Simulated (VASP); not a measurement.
# BaGa2H2 (P-3m1) in VASP: a series of runs

The runs below take BaGa2H2 through single point, with PBEsol.

Everything below comes from runs of VASP 6.6.1. Logs are shortened: lines on timing, memory, paths and dates and some standing lists are left out, and cuts for length are marked.

### 1 The cell of the first run

The structure is trigonal, space group P-3m1 (No. 164). The conventional cell has a = 4.529 Å, b = 4.529 Å, c = 4.679 Å, α = 90.00°, β = 90.00°, γ = 120.00°. Within 3.7 Å of Ba (site symmetry -3m) lie 6 H at 2.68 Å and 12 Ga at 3.41 to 3.61 Å. Ga (site symmetry 3m) has 1 H at 1.61 Å within 2.1 Å. H (site symmetry 3m) has 1 Ga at 1.61 Å within 2.1 Å.

### 2 Single point, PBEsol (strain -0.0450 x Voigt [0, 0, 1, 0, 0, 0])

INCAR reads:

```
SYSTEM = BaGa2H2
ALGO = Normal
EDIFF = 1E-7
ENCUT = 520
GGA = PS
ISIF = 2
ISMEAR = 0
LASPH = .True.
LCHARG = .False.
LREAL = .False.
LWAVE = .False.
NBANDS = 27
NELM = 60
PREC = Accurate
SIGMA = 0.15
```

KPOINTS reads:

```
k-points
0
Gamma
  12 12 10
  0 0 0
```

POSCAR reads:

```
BaGa2H2
1.0
    4.5285988553      0.0000000000      0.0000000000
   -2.2642994276      3.9218816522      0.0000000000
    0.0000000000      0.0000000000      4.6786405000
Ba Ga H
1 2 2
Direct
    0.0000000000      0.0000000000      0.0000000000
    0.3333333333      0.6666666667      0.4680000000
    0.6666666667      0.3333333333      0.5320000000
    0.3333333333      0.6666666667      0.1232000000
    0.6666666667      0.3333333333      0.8768000000
```

Potentials or basis: VASP PAW PBE potentials, release 64 (Ba_sv, Ga_d, H).

Run with:

```
cat potpaw_PBE.64/Ba_sv/POTCAR potpaw_PBE.64/Ga_d/POTCAR potpaw_PBE.64/H/POTCAR > POTCAR
mpirun -np 1 vasp_std > vasp.out
```

OUTCAR:

```text
SYSTEM = BaGa2H2
   EDIFF = 1E-7
   ENCUT = 520
   GGA = PS
   ISIF = 2
   ISMEAR = 0
   LASPH = .True.
   LREAL = .False.
   NELM = 60
   PREC = Accurate

 ion  position               nearest neighbor table
   1  0.000  0.000  0.000-   4 2.68   5 2.68   4 2.68   5 2.68   5 2.68   4 2.68   2 3.41   3 3.41
                             2 3.41   3 3.41   2 3.41   3 3.41   3 3.61   2 3.61   2 3.61   3 3.61
   2  0.333  0.667  0.468-   4 1.61   3 2.63   3 2.63   3 2.63   1 3.41   1 3.41   1 3.41   1 3.61
                             1 3.61   1 3.61
   3  0.667  0.333  0.532-   5 1.61   2 2.63   2 2.63   2 2.63   1 3.41   1 3.41   1 3.41   1 3.61
                             1 3.61   1 3.61
   4  0.333  0.667  0.123-   2 1.61   1 2.68   1 2.68   1 2.68
   5  0.667  0.333  0.877-   3 1.61   1 2.68   1 2.68   1 2.68

  LATTYP: Found a hexagonal cell.
 ALAT       =     4.5285988553
 C/A-ratio  =     1.0331320237

  Lattice vectors:

 A1 = (   4.5285988553,   0.0000000000,   0.0000000000)
 A2 = (  -2.2642994276,   3.9218816522,   0.0000000000)
 A3 = (   0.0000000000,   0.0000000000,   4.6786405000)

Analysis of symmetry for initial positions (statically):
=====================================================================
 Subroutine PRICEL returns:
 Original cell was already a primitive cell.

 Routine SETGRP: Setting up the symmetry group for a
 hexagonal supercell.

 Subroutine GETGRP returns: Found 12 space group operations
 (whereof 12 operations were pure point group operations)
 out of a pool of 24 trial point group operations.

The static configuration has the point symmetry D_3d.

Analysis of symmetry for dynamics (positions and initial velocities):
=====================================================================
 Subroutine PRICEL returns:
 Original cell was already a primitive cell.

 Routine SETGRP: Setting up the symmetry group for a
 hexagonal supercell.

 Subroutine GETGRP returns: Found 12 space group operations
 (whereof 12 operations were pure point group operations)
 out of a pool of 24 trial point group operations.

The dynamic configuration has the point symmetry D_3d.

 Subroutine INISYM returns: Found 12 space group operations
 (whereof 12 operations are pure point group operations),
 and found     1 'primitive' translations

----------------------------------------------------------------------------------------

                                     Primitive cell

  volume of cell :      83.0956

  direct lattice vectors                    reciprocal lattice vectors
     4.528598855  0.000000000  0.000000000     0.220818852  0.127489824  0.000000000
    -2.264299428  3.921881652  0.000000000     0.000000000  0.254979647  0.000000000
     0.000000000  0.000000000  4.678640500     0.000000000  0.000000000  0.213737303

  length of vectors
     4.528598855  4.528598855  4.678640500     0.254979647  0.254979647  0.213737303

  position of ions in fractional coordinates (direct lattice)
     0.000000000  0.000000000  0.000000000
     0.333333333  0.666666667  0.468000000
     0.666666667  0.333333333  0.532000000
     0.333333333  0.666666667  0.123200000
     0.666666667  0.333333333  0.876800000

  ion indices of the primitive-cell ions
   primitive index   ion index
                 1           1
                 2           2
                 3           3
                 4           4
                 5           5

----------------------------------------------------------------------------------------

 KPOINTS: k-points

Automatic generation of k-mesh.
 Grid dimensions read from file:
 generate k-points for:   12   12   10

 Generating k-lattice:

  Cartesian coordinates                     Fractional coordinates (reciprocal lattice)
     0.018401571  0.010624152  0.000000000     0.083333333  0.000000000  0.000000000
     0.000000000  0.021248304  0.000000000     0.000000000  0.083333333  0.000000000
     0.000000000  0.000000000  0.021373730     0.000000000  0.000000000  0.100000000

  Length of vectors
     0.021248304  0.021248304  0.021373730

  Shift w.r.t. Gamma in fractional coordinates (k-lattice)
     0.000000000  0.000000000  0.000000000

 Subroutine IBZKPT returns following result:
 ===========================================

 Found    162 irreducible k-points:

 Following reciprocal coordinates:
            Coordinates               Weight
  0.000000  0.000000  0.000000      1.000000
  0.083333 -0.000000  0.000000      6.000000
  0.166667  0.000000  0.000000      6.000000
  0.250000 -0.000000  0.000000      6.000000
  0.333333  0.000000  0.000000      6.000000
  0.416667  0.000000  0.000000      6.000000
[... 16 lines left out ...]
  0.166667  0.000000  0.100000      6.000000
  0.000000  0.166667  0.100000      6.000000
 [... further k-points ...]
   k-points           NKPTS =    162   k-points in BZ     NKDIM =    162   number of bands    NBANDS=     27
   number of dos      NEDOS =    301   number of ions     NIONS =      5
   total plane-waves  NPLWV =  46656
   dimension x,y,z NGX =    36 NGY =   36 NGZ =   36
   dimension x,y,z NGXF=    72 NGYF=   72 NGZF=   72
   ions per type =               1   2   2
   NGX,Y,Z   is equivalent  to a cutoff of  13.22, 13.22, 12.79 a.u.
   NGXF,Y,Z  is equivalent  to a cutoff of  26.43, 26.43, 25.58 a.u.
 SYSTEM =  BaGa2H2
   PREC   = accura    normal or accurate (medium, high low for compatibility)
   ISTART =      0    job   : 0-new  1-cont  2-samecut
   ICHARG =      2    charge: 1-file 2-atom 10-const
   ISPIN  =      1    spin polarized calculation?
   LNONCOLLINEAR =      F non collinear calculations
   LSORBIT =      F    spin-orbit coupling
   LASPH  =      T    aspherical Exc in radial PAW
   ENCUT  =  520.0 eV  38.22 Ry    6.18 a.u.   8.42  8.42  8.70*2*pi/ulx,y,z
   NELM   =     60;   NELMIN=  2; NELMDL= -5     # of ELM steps
   EDIFF  = 0.1E-06   stopping-criterion for ELM
   LREAL  =      F    real-space projection
   EDIFFG = 0.1E-05   stopping-criterion for IOM
   NSW    =      0    number of steps for IOM
   IBRION =     -1    ionic relax: 0-MD 1-quasi-New 2-CG
   NFREE  =      0    steps in history (QN), initial steepest desc. (CG)
   ISIF   =      2    stress and relaxation
   ISYM   =      2    0-nonsym 1-usesym 2-fastsym
   POTIM  = 0.5000    time-step for ionic-motion
   TEBEG  =    0.0;   TEEND  =   0.0 temperature during run
   PSTRESS=    0.0 pullay stress
   NELECT =      38.0000    total number of electrons
   NUPDOWN=      -1.0000    fix difference up-down
   EMIN   =  10.00;   EMAX   =-10.00  energy-range for DOS
   EFERMI =   0.00;   METHOD = LEGACY
   ISMEAR =     0;   SIGMA  =   0.15  broadening in eV -4-tet -1-fermi 0-gaus
   EFERMI_NEDOS =   21; number of points for ismear=-14 and -15
   IALGO  =     38    algorithm
   IMIX   =      4    mixing-type and parameters
     AMIX     =   0.40;   BMIX     =  1.00
     AMIX_MAG =   1.60;   BMIX_MAG =  1.00
  volume/ion in A,a.u.               =      16.62       112.15
  Fermi-wavevector in a.u.,A,eV,Ry     =   1.261276  2.383465 21.644371  1.590816
  Thomas-Fermi vector in A             =   2.394743
   LORBIT       =      0    0 simple, 1 ext, 2 COOP (PROOUT), +10 PAW based schemes
   GGA     = PS    functional components
   LHFCALC =     F    Hartree Fock is set to
   AEXX    =    0.0000 exact exchange contribution
   IVDW    =     0    specifies the selected vdW correction
   LEPSILON=     F    determine dielectric tensor
   LRPA    =     F    only Hartree local field effects (RPA)
 non-spin polarized calculation
 Gauss-broadening in eV      SIGMA  =   0.15
  energy-cutoff  :      520.00
  volume of cell :       83.10
 maximum number of plane-waves:      2274
 NGX is ok and might be reduce to    36
   NGX = 17   NGY = 17   NGZ = 17

 number of electron      37.9999999 magnetization

 Free energy of the ion-electron system (eV)
  ---------------------------------------------------
  ext. energy  EPLUGINS =         0.00000000
  ---------------------------------------------------
  free energy    TOTEN  =       -17.74945329 eV

  energy without entropy =      -17.74711060  energy(sigma->0) =      -17.74828195

 E-fermi :   3.8010     XC(G=0): -10.1162

 val. band max:        3.7966956597   @ k =   0.0833  -0.0000   0.5000
 cond. band min:       3.8643671919   @ k =   0.0000   0.0000   0.5000
 fundamental gap:      0.0676715323
 Fermi energy:         3.8010107666

 k-point     1 :       0.0000    0.0000    0.0000
  band No.  band energies     occupation
      1     -23.8994      2.00000
      2     -10.9693      2.00000
      3     -10.8177      2.00000
      4     -10.8177      2.00000
      5     -10.8173      2.00000
      6     -10.8173      2.00000
[... 19 lines left out ...]
     26       8.4356      0.00000
     27       8.4357      0.00000

 k-point     2 :       0.0833   -0.0000    0.0000
  band No.  band energies     occupation
      1     -23.8971      2.00000
      2     -10.9686      2.00000
      3     -10.8384      2.00000
      4     -10.8350      2.00000
      5     -10.8095      2.00000
      6     -10.8094      2.00000
[... 19 lines left out ...]
     26       8.1984      0.00000
     27       8.8738      0.00000

 k-point     3 :       0.1667    0.0000    0.0000
  band No.  band energies     occupation
      1     -23.8908      2.00000
      2     -10.9669      2.00000
      3     -10.8676      2.00000
      4     -10.8569      2.00000
      5     -10.8097      2.00000
      6     -10.8047      2.00000
[... 19 lines left out ...]
     26       8.6779      0.00000
     27       9.7287      0.00000

 k-point     4 :       0.2500   -0.0000    0.0000
  band No.  band energies     occupation
      1     -23.8822      2.00000
      2     -10.9646      2.00000
      3     -10.8962      2.00000
      4     -10.8777      2.00000
      5     -10.8142      2.00000
      6     -10.8012      2.00000
[... 19 lines left out ...]
     26       9.4696      0.00000
     27      10.2280      0.00000

 k-point     5 :       0.3333    0.0000    0.0000
  band No.  band energies     occupation
      1     -23.8736      2.00000
      2     -10.9623      2.00000
      3     -10.9196      2.00000
      4     -10.8941      2.00000
      5     -10.8195      2.00000
      6     -10.8000      2.00000
[... 19 lines left out ...]
     26       9.8947      0.00000
     27      10.5141      0.00000

 k-point     6 :       0.4167    0.0000    0.0000
  band No.  band energies     occupation
      1     -23.8673      2.00000
      2     -10.9601      2.00000
      3     -10.9352      2.00000
      4     -10.9044      2.00000
      5     -10.8235      2.00000
      6     -10.8006      2.00000
[... 444 lines left out ...]
      1     -23.8960      2.00000
      2     -10.9669      2.00000
      3     -10.8376      2.00000
      4     -10.8367      2.00000
      5     -10.8098      2.00000
      6     -10.8097      2.00000
[... 19 lines left out ...]
     26       8.3095      0.00000
     27       9.1458      0.00000

 k-point    22 :       0.0000    0.0833    0.1000
  band No.  band energies     occupation
      1     -23.8960      2.00000
      2     -10.9669      2.00000
      3     -10.8402      2.00000
      4     -10.8346      2.00000
      5     -10.8095      2.00000
      6     -10.8094      2.00000
[... 19 lines left out ...]
     26       8.6248      0.00000
     27       8.7664      0.00000

 k-point    23 :       0.1667    0.0000    0.1000
  band No.  band energies     occupation
      1     -23.8898      2.00000
      2     -10.9650      2.00000
      3     -10.8658      2.00000
      4     -10.8592      2.00000
      5     -10.8093      2.00000
      6     -10.8059      2.00000
[... 19 lines left out ...]
     26       8.3942      0.00000
     27       9.8140      0.00000

 k-point    24 :       0.0000    0.1667    0.1000
  band No.  band energies     occupation
      1     -23.8898      2.00000
      2     -10.9651      2.00000
      3     -10.8697      2.00000
      4     -10.8555      2.00000
      5     -10.8112      2.00000
      6     -10.8041      2.00000
[... 19 lines left out ...]
     26       8.8115      0.00000
     27       9.2154      0.00000

 [... further k-points ...]

------------------------ aborting loop because EDIFF is reached ----------------------------------------

  FORCE on cell =-STRESS in cart. coord.  units (eV):
  Direction    XX          YY          ZZ          XY          YZ          ZX
  --------------------------------------------------------------------------------------
  -------------------------------------------------------------------------------------
  Total       -0.3901880     -0.3901880      2.6126249     -0.0000000     -0.0000000     -0.0000000
  in kB       -7.5232668     -7.5232668     50.3743703     -0.0000000     -0.0000000     -0.0000000
  external PRESSURE =      11.7759455 kB  Pullay stress =       0.0000000 kB

 VOLUME and BASIS-vectors are now :
 -----------------------------------------------------------------------------
  energy-cutoff  :      520.00
  volume of cell :       83.10
      direct lattice vectors                 reciprocal lattice vectors
     4.528598855  0.000000000  0.000000000     0.220818852  0.127489824  0.000000000
    -2.264299428  3.921881652  0.000000000     0.000000000  0.254979647  0.000000000
     0.000000000  0.000000000  4.678640500     0.000000000  0.000000000  0.213737303

 POSITION                                       TOTAL-FORCE (eV/Angst)
 -----------------------------------------------------------------------------------
      0.00000      0.00000      0.00000        -0.000000     -0.000000      0.000000
     -0.00000      2.61459      2.18960        -0.000000     -0.000000      0.520677
      2.26430      1.30729      2.48904         0.000000     -0.000000     -0.520677
     -0.00000      2.61459      0.57641        -0.000000     -0.000000     -0.601786
      2.26430      1.30729      4.10223        -0.000000      0.000000      0.601786
 -----------------------------------------------------------------------------------
    total drift:                               -0.000000      0.000000      0.000000

  FREE ENERGIE OF THE ION-ELECTRON SYSTEM (eV)
  ---------------------------------------------------
  free  energy   TOTEN  =       -17.7494532927 eV

  energy  without entropy=      -17.7471105981  energy(sigma->0) =      -17.74828195
```

It took 3.4 min on 1 thread of Intel Xeon 6975P-C (Granite Rapids), shared host; peak memory 0.47 GiB.

Results:

```
Free energy            : -17.7495 eV
Pressure               : 1.2 GPa
Largest force          : 0.602 eV/Å
Band gap on the k mesh : zero (bands 19 and 20 overlap by 0.58 eV)
```

Forces in eV/Å, atoms in the order of the input:
```
Ba   0.000  0.000  0.000
Ga   0.000  0.000  0.521
Ga   0.000  0.000 -0.521
H    0.000  0.000 -0.602
H    0.000  0.000  0.602
```

Levels at points of the mesh, in eV from the Fermi level:
```csv
k point,band 16,band 17,band 18,band 19,band 20,band 21,band 22,band 23
"(0.00, 0.00, 0.00)",-4.70,-3.03,-0.72,-0.72,0.49,3.57,3.81,3.81
"(0.50, 0.00, 0.00)",-7.06,-2.96,-1.67,-0.80,-0.18,2.24,3.12,3.22
"(0.00, 0.00, 0.50)",-6.68,-2.26,0.06,0.40,0.40,1.22,1.22,1.96
"(0.50, 0.00, 0.50)",-5.90,-4.08,-3.13,-1.68,1.99,4.66,4.93,4.97
```

Caveat: the cell differs from its parent crystal (strain -0.0450 x Voigt [0, 0, 1, 0, 0, 0]); the PAW data sets were made with another functional, which shifts forces and pressure a little; spin-orbit coupling is left out, which moves the levels of the heavy elements.

[end of part 1 of 2]
